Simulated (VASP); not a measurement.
# Ga16CN15 (a cell with a defect) in VASP: single point with PBE

Aim: the single point of Ga16CN15 (a cell with a defect) with PBE.

Everything below comes from runs of VASP 6.6.1. Logs are shortened: lines on timing, memory, paths and dates and some standing lists are left out, and cuts for length are marked.

## 1. The cell of the first run

The cell holds a defect, 32 atoms: a = 7.878 Å, b = 7.878 Å, c = 7.878 Å, α = 109.47°, β = 109.47°, γ = 109.47°.

## 2. Single point, PBE, collinear spin

Input file INCAR:

```
PREC = Accurate
ENCUT = 520
EDIFF = 1E-6
ISMEAR = 0
SIGMA = 0.01
LREAL = Auto
LASPH = T
NELM = 200
ALGO = Normal
ISIF = 2
LWAVE = F
LCHARG = T
ISPIN = 2
MAGMOM = 0.2 0 0 0.2 0 0.2 0 0 0 0 0 0 0.2 0 0 0 0.2 0 0 0 0 0 0 0 0 0 0 0 0 0 0 0
LORBIT = 11
GGA = PE
LVHAR = T
NBANDS = 170
GGA_COMPAT = F
KPAR = 4
```

Input file KPOINTS:

```
Automatic mesh
0
Gamma
  3 3 3
```

Input file POSCAR:

```
Ga16CN15
1.0
   -4.5484769755      4.5484769755      4.5484769755
    4.5484769755     -4.5484769755      4.5484769755
    4.5484769755      4.5484769755     -4.5484769755
Ga C N
16 1 15
Direct
    0.5002706171      0.0000000000      0.5000000000
    0.5000740518      0.2488504825      0.2500740518
    0.5011495175      0.5012235693      0.0012235693
    0.7500000000      0.7502706171      0.5000000000
    0.5000740518      0.7500740518      0.7488504825
    0.7500000000      0.0000000000      0.2502706171
    0.7500000000      0.2499259482     -0.0012235693
   -0.0000740518      0.4987764307      0.5000000000
    0.7500000000      0.4987764307      0.7499259482
   -0.0011495175      0.7500740518      0.2500740518
   -0.0000740518      0.0000000000     -0.0012235693
    0.2487764307      0.2499259482      0.5000000000
   -0.0002706171      0.2497293829      0.7497293829
    0.2512235693      0.5012235693      0.2511495175
    0.2512235693      0.7511495175      0.0012235693
    0.2487764307      0.0000000000      0.7499259482
    0.7500000000      0.0000000000      0.5000000000
    0.7500000000      0.2510714602      0.2483948471
    0.7500000000      0.5000000000      0.0000000000
    0.0010714602      0.7483948471      0.5000000000
    0.7500000000      0.7483948471      0.7510714602
    0.0010714602      0.0000000000      0.2483948471
    0.0016051529      0.2516051529      0.0026766131
    0.2500000000      0.5000000000      0.5000000000
    0.0016051529      0.5026766131      0.7516051529
    0.2473233869      0.7489285398      0.2489285398
    0.2500000000      0.0000000000      0.0000000000
    0.4983948471      0.2510714602      0.5000000000
    0.2526766131      0.2516051529      0.7516051529
    0.4989285398      0.4973233869      0.2489285398
    0.4989285398      0.7489285398     -0.0026766131
    0.4983948471      0.0000000000      0.7510714602
```

Potentials or basis: VASP PAW PBE potentials, release 64 (Ga_d, C, N).

Command:

```sh
cat potpaw_PBE.64/Ga_d/POTCAR potpaw_PBE.64/C/POTCAR potpaw_PBE.64/N/POTCAR > POTCAR
mpirun -np 4 vasp_std > vasp.out
```

OUTCAR:

```text
PREC = Accurate
   ENCUT = 520
   EDIFF = 1E-6
   ISMEAR = 0
   LREAL = Auto
   LASPH = T
   NELM = 200
   ISIF = 2
   ISPIN = 2
   LORBIT = 11
   GGA = PE

 ion  position               nearest neighbor table
   1  0.500  0.000  0.500-  17 1.97  26 1.98  28 1.98  32 1.98
   2  0.500  0.249  0.250-  30 1.96  27 1.97  28 1.97  18 1.97
   3  0.501  0.501  0.001-  29 1.96  19 1.97  30 1.97  31 1.97
   4  0.750  0.750  0.500-  17 1.97  20 1.98  21 1.98  30 1.98
   5  0.500  0.750  0.749-  31 1.96  24 1.97  21 1.97  32 1.97
   6  0.750  0.000  0.250-  17 1.97  18 1.98  22 1.98  31 1.98
[... 24 lines left out ...]
  31  0.499  0.749  0.997-   5 1.96   3 1.97  15 1.97   6 1.98
  32  0.498  0.000  0.751-  16 1.96   7 1.97   5 1.97   1 1.98

  LATTYP: Found a body centered cubic cell.
 ALAT       =     9.0969539510

  Lattice vectors:

 A1 = (  -4.5484769755,   4.5484769755,   4.5484769755)
 A2 = (   4.5484769755,  -4.5484769755,   4.5484769755)
 A3 = (   4.5484769755,   4.5484769755,  -4.5484769755)

Analysis of symmetry for initial positions (statically):
=====================================================================
 Subroutine PRICEL returns:
 Original cell was already a primitive cell.

 Routine SETGRP: Setting up the symmetry group for a
 body centered cubic supercell.

 Subroutine GETGRP returns: Found 24 space group operations
 (whereof  2 operations were pure point group operations)
 out of a pool of 48 trial point group operations.

The static configuration has the point symmetry C_1h.
 The point group associated with its full space group is T_d .

Analysis of symmetry for dynamics (positions and initial velocities):
=====================================================================
 Subroutine PRICEL returns:
 Original cell was already a primitive cell.

 Routine SETGRP: Setting up the symmetry group for a
 body centered cubic supercell.

 Subroutine GETGRP returns: Found 24 space group operations
 (whereof  2 operations were pure point group operations)
 out of a pool of 48 trial point group operations.

The dynamic configuration has the point symmetry C_1h.
 The point group associated with its full space group is T_d .

Analysis of structural, dynamic, and magnetic symmetry:
=====================================================================
 Subroutine PRICEL returns:
 Original cell was already a primitive cell.

 Routine SETGRP: Setting up the symmetry group for a
 body centered cubic supercell.

 Subroutine GETGRP returns: Found 24 space group operations
 (whereof  2 operations were pure point group operations)
 out of a pool of 48 trial point group operations.

The overall configuration has the point symmetry C_1h.
 The point group associated with its full space group is T_d .

 Subroutine INISYM returns: Found 24 space group operations
 (whereof  2 operations are pure point group operations),
 and found     1 'primitive' translations

----------------------------------------------------------------------------------------

                                     Primitive cell

  volume of cell :     376.4073

  direct lattice vectors                    reciprocal lattice vectors
    -4.548476975  4.548476975  4.548476975     0.000000000  0.109926906  0.109926906
     4.548476975 -4.548476975  4.548476975     0.109926906  0.000000000  0.109926906
     4.548476975  4.548476975 -4.548476975     0.109926906  0.109926906  0.000000000

  length of vectors
     7.878193219  7.878193219  7.878193219     0.155460121  0.155460121  0.155460121

  position of ions in fractional coordinates (direct lattice)
     0.500270617  0.000000000  0.500000000
     0.500074052  0.248850483  0.250074052
     0.501149517  0.501223569  0.001223569
     0.750000000  0.750270617  0.500000000
     0.500074052  0.750074052  0.748850483
[... 92 lines left out ...]
  0.333333  0.000000  0.000000     12.000000
  0.333333  0.333333  0.000000      8.000000
 -0.333333  0.333333  0.333333      6.000000
   k-points           NKPTS =      4   k-points in BZ     NKDIM =      4   number of bands    NBANDS=    170
   number of dos      NEDOS =    301   number of ions     NIONS =     32
   total plane-waves  NPLWV = 216000
   dimension x,y,z NGX =    60 NGY =   60 NGZ =   60
   dimension x,y,z NGXF=   120 NGYF=  120 NGZF=  120
   ions per type =              16   1  15
   NGX,Y,Z   is equivalent  to a cutoff of  12.66, 12.66, 12.66 a.u.
   NGXF,Y,Z  is equivalent  to a cutoff of  25.32, 25.32, 25.32 a.u.
 SYSTEM =  unknown system
   PREC   = accura    normal or accurate (medium, high low for compatibility)
   ISTART =      0    job   : 0-new  1-cont  2-samecut
   ICHARG =      2    charge: 1-file 2-atom 10-const
   ISPIN  =      2    spin polarized calculation?
   LNONCOLLINEAR =      F non collinear calculations
   LSORBIT =      F    spin-orbit coupling
   LASPH  =      T    aspherical Exc in radial PAW
   ENCUT  =  520.0 eV  38.22 Ry    6.18 a.u.  14.65 14.65 14.65*2*pi/ulx,y,z
   NELM   =    200;   NELMIN=  2; NELMDL= -5     # of ELM steps
   EDIFF  = 0.1E-05   stopping-criterion for ELM
   LREAL  =      T    real-space projection
   EDIFFG = 0.1E-04   stopping-criterion for IOM
   NSW    =      0    number of steps for IOM
   IBRION =     -1    ionic relax: 0-MD 1-quasi-New 2-CG
   NFREE  =      0    steps in history (QN), initial steepest desc. (CG)
   ISIF   =      2    stress and relaxation
   ISYM   =      2    0-nonsym 1-usesym 2-fastsym
   POTIM  = 0.5000    time-step for ionic-motion
   TEBEG  =    0.0;   TEEND  =   0.0 temperature during run
   PSTRESS=    0.0 pullay stress
   NELECT =     287.0000    total number of electrons
   NUPDOWN=      -1.0000    fix difference up-down
   EMIN   =  10.00;   EMAX   =-10.00  energy-range for DOS
   EFERMI =   0.00;   METHOD = LEGACY
   ISMEAR =     0;   SIGMA  =   0.01  broadening in eV -4-tet -1-fermi 0-gaus
   EFERMI_NEDOS =   21; number of points for ismear=-14 and -15
   IALGO  =     38    algorithm
   IMIX   =      4    mixing-type and parameters
     AMIX     =   0.40;   BMIX     =  1.00
     AMIX_MAG =   1.60;   BMIX_MAG =  1.00
  volume/ion in A,a.u.               =      11.76        79.38
  Fermi-wavevector in a.u.,A,eV,Ry     =   1.495602  2.826279 30.433870  2.236826
  Thomas-Fermi vector in A             =   2.607726
   LORBIT       =     11    0 simple, 1 ext, 2 COOP (PROOUT), +10 PAW based schemes
   GGA     = PE    functional components
   LHFCALC =     F    Hartree Fock is set to
   AEXX    =    0.0000 exact exchange contribution
   IVDW    =     0    specifies the selected vdW correction
   LEPSILON=     F    determine dielectric tensor
   LRPA    =     F    only Hartree local field effects (RPA)
 spin polarized calculation
 Gauss-broadening in eV      SIGMA  =   0.01
  energy-cutoff  :      520.00
  volume of cell :      376.41
 maximum number of plane-waves:     10158
 NGX is ok and might be reduce to    60
   NGX = 29   NGY = 29   NGZ = 29

 number of electron     287.0000268 magnetization       0.1097142

 Free energy of the ion-electron system (eV)
  ---------------------------------------------------
  ext. energy  EPLUGINS =         0.00000000
  ---------------------------------------------------
  free energy    TOTEN  =      -191.96689298 eV

  energy without entropy =     -191.96588311  energy(sigma->0) =     -191.96638804

 E-fermi :   5.1686     XC(G=0): -11.5294

 val. band max:        4.9015237804   @ k =   0.3333   0.3333   0.0000
 cond. band min:       5.1733637788   @ k =   0.3333   0.0000   0.0000
 fundamental gap:      0.2718399983
 Fermi energy:         5.1685639025

 spin component 1

 k-point     1 :       0.0000    0.0000    0.0000
  band No.  band energies     occupation
      1     -10.7234      1.00000
      2      -9.9690      1.00000
      3      -9.9690      1.00000
      4      -9.9203      1.00000
      5      -9.9203      1.00000
      6      -9.9203      1.00000
[... 621 lines left out ...]
    154      10.2256      0.00000
    155      10.3236      0.00000
 Fermi energy:         5.1685639025

 spin component 2

 k-point     1 :       0.0000    0.0000    0.0000
  band No.  band energies     occupation
      1     -10.7184      1.00000
      2      -9.9665      1.00000
      3      -9.9665      1.00000
      4      -9.9158      1.00000
      5      -9.9158      1.00000
      6      -9.9158      1.00000
[... 621 lines left out ...]
    154      10.2281      0.00000
    155      10.3262      0.00000
 [bands above 155 left out]

------------------------ aborting loop because EDIFF is reached ----------------------------------------

  FORCE on cell =-STRESS in cart. coord.  units (eV):
  Direction    XX          YY          ZZ          XY          YZ          ZX
  --------------------------------------------------------------------------------------
  -------------------------------------------------------------------------------------
  Total        2.8491218      2.8491218      2.8491218      0.0000000     -0.0000000      0.0000000
  in kB       12.1272856     12.1272856     12.1272856      0.0000000     -0.0000000      0.0000000
  external PRESSURE =      12.1272856 kB  Pullay stress =       0.0000000 kB

 VOLUME and BASIS-vectors are now :
 -----------------------------------------------------------------------------
  energy-cutoff  :      520.00
  volume of cell :      376.41
      direct lattice vectors                 reciprocal lattice vectors
    -4.548476975  4.548476975  4.548476975     0.000000000  0.109926906  0.109926906
     4.548476975 -4.548476975  4.548476975     0.109926906  0.000000000  0.109926906
     4.548476975  4.548476975 -4.548476975     0.109926906  0.109926906  0.000000000

 POSITION                                       TOTAL-FORCE (eV/Angst)
 -----------------------------------------------------------------------------------
     -0.00123      4.54971      0.00123        -0.026200      0.026200      0.026200
     -0.00523      2.28014      2.26901         0.003583      0.003540      0.003583
      0.00590      0.00523      4.55371         0.003540     -0.003583     -0.003583
      2.27547      2.27301      4.54971         0.026200     -0.026200      0.026200
      4.54325      2.26901      2.28014         0.003583      0.003583      0.003540
     -2.27301      4.54971      2.27301         0.026200      0.026200     -0.026200
[... 24 lines left out ...]
      5.67342      3.39918      1.13955        -0.003651     -0.003651     -0.004286
      1.14929      5.68317     -1.14929         0.003651      0.004286     -0.003651
 -----------------------------------------------------------------------------------
    total drift:                                0.000093      0.000093      0.000093

  FREE ENERGIE OF THE ION-ELECTRON SYSTEM (eV)
  ---------------------------------------------------
  free  energy   TOTEN  =      -191.9668929821 eV

  energy  without entropy=     -191.9658831078  energy(sigma->0) =     -191.96638804

 total charge

# of ion       s       p       d       tot
------------------------------------------
    1        0.812   0.893  10.142  11.846
    2        0.787   0.869  10.161  11.817
    3        0.787   0.869  10.161  11.817
    4        0.812   0.893  10.142  11.846
    5        0.787   0.869  10.161  11.817
    6        0.812   0.893  10.142  11.846
[... 24 lines left out ...]
   31        1.229   2.488   0.000   3.717
   32        1.229   2.488   0.000   3.717
--------------------------------------------------
tot         31.968  52.902 162.496 247.366

 magnetization (x)

# of ion       s       p       d       tot
------------------------------------------
    1       -0.000   0.001   0.001   0.002
    2       -0.000  -0.000   0.000   0.000
    3       -0.000  -0.000   0.000   0.000
    4       -0.000   0.001   0.001   0.002
    5       -0.000  -0.000   0.000   0.000
    6       -0.000   0.001   0.001   0.002
[... 24 lines left out ...]
   31        0.000   0.004   0.000   0.004
   32        0.000   0.004   0.000   0.004
--------------------------------------------------
tot         -0.001   0.077   0.012   0.087
```

Run time: 12 min. Hardware: 4 MPI ranks of Intel Xeon Platinum 8259CL at 2.50GHz (Skylake/Cascade Lake), shared host; peak memory 0.9 GiB.

Results:

```yaml
Free_energy: -191.9669 eV
Pressure: 1.2 GPa
Largest_force: 0.045 eV/Å
Net_moment: 0.11 μB per cell
Valence_electrons_inside_the_program's_atomic_spheres: Ga 11.85, 11.82 (each value once); C 2.40; N 3.72
```

Forces on the atoms (eV/Å):
```
Ga  -0.026  0.026  0.026
Ga   0.004  0.004  0.004
Ga   0.004 -0.004 -0.004
Ga   0.026 -0.026  0.026
Ga   0.004  0.004  0.004
Ga   0.026  0.026 -0.026
Ga  -0.004  0.004 -0.004
Ga   0.004 -0.004 -0.004
Ga  -0.004 -0.004  0.004
Ga   0.004  0.004  0.004
Ga   0.004 -0.004 -0.004
Ga  -0.004  0.004 -0.004
Ga  -0.026 -0.026 -0.026
Ga  -0.004 -0.004  0.004
Ga  -0.004  0.004 -0.004
Ga  -0.004 -0.004  0.004
C    0.000  0.000  0.000
N    0.004 -0.004  0.004
N    0.000  0.000  0.000
N   -0.004  0.004  0.004
N    0.004  0.004 -0.004
N   -0.004  0.004  0.004
N    0.004  0.004 -0.004
N    0.000  0.000  0.000
N    0.004 -0.004  0.004
N   -0.004 -0.004 -0.004
N    0.000  0.000  0.000
N    0.004 -0.004  0.004
N   -0.004  0.004  0.004
N   -0.004 -0.004 -0.004
N   -0.004 -0.004 -0.004
N    0.004  0.004 -0.004
```
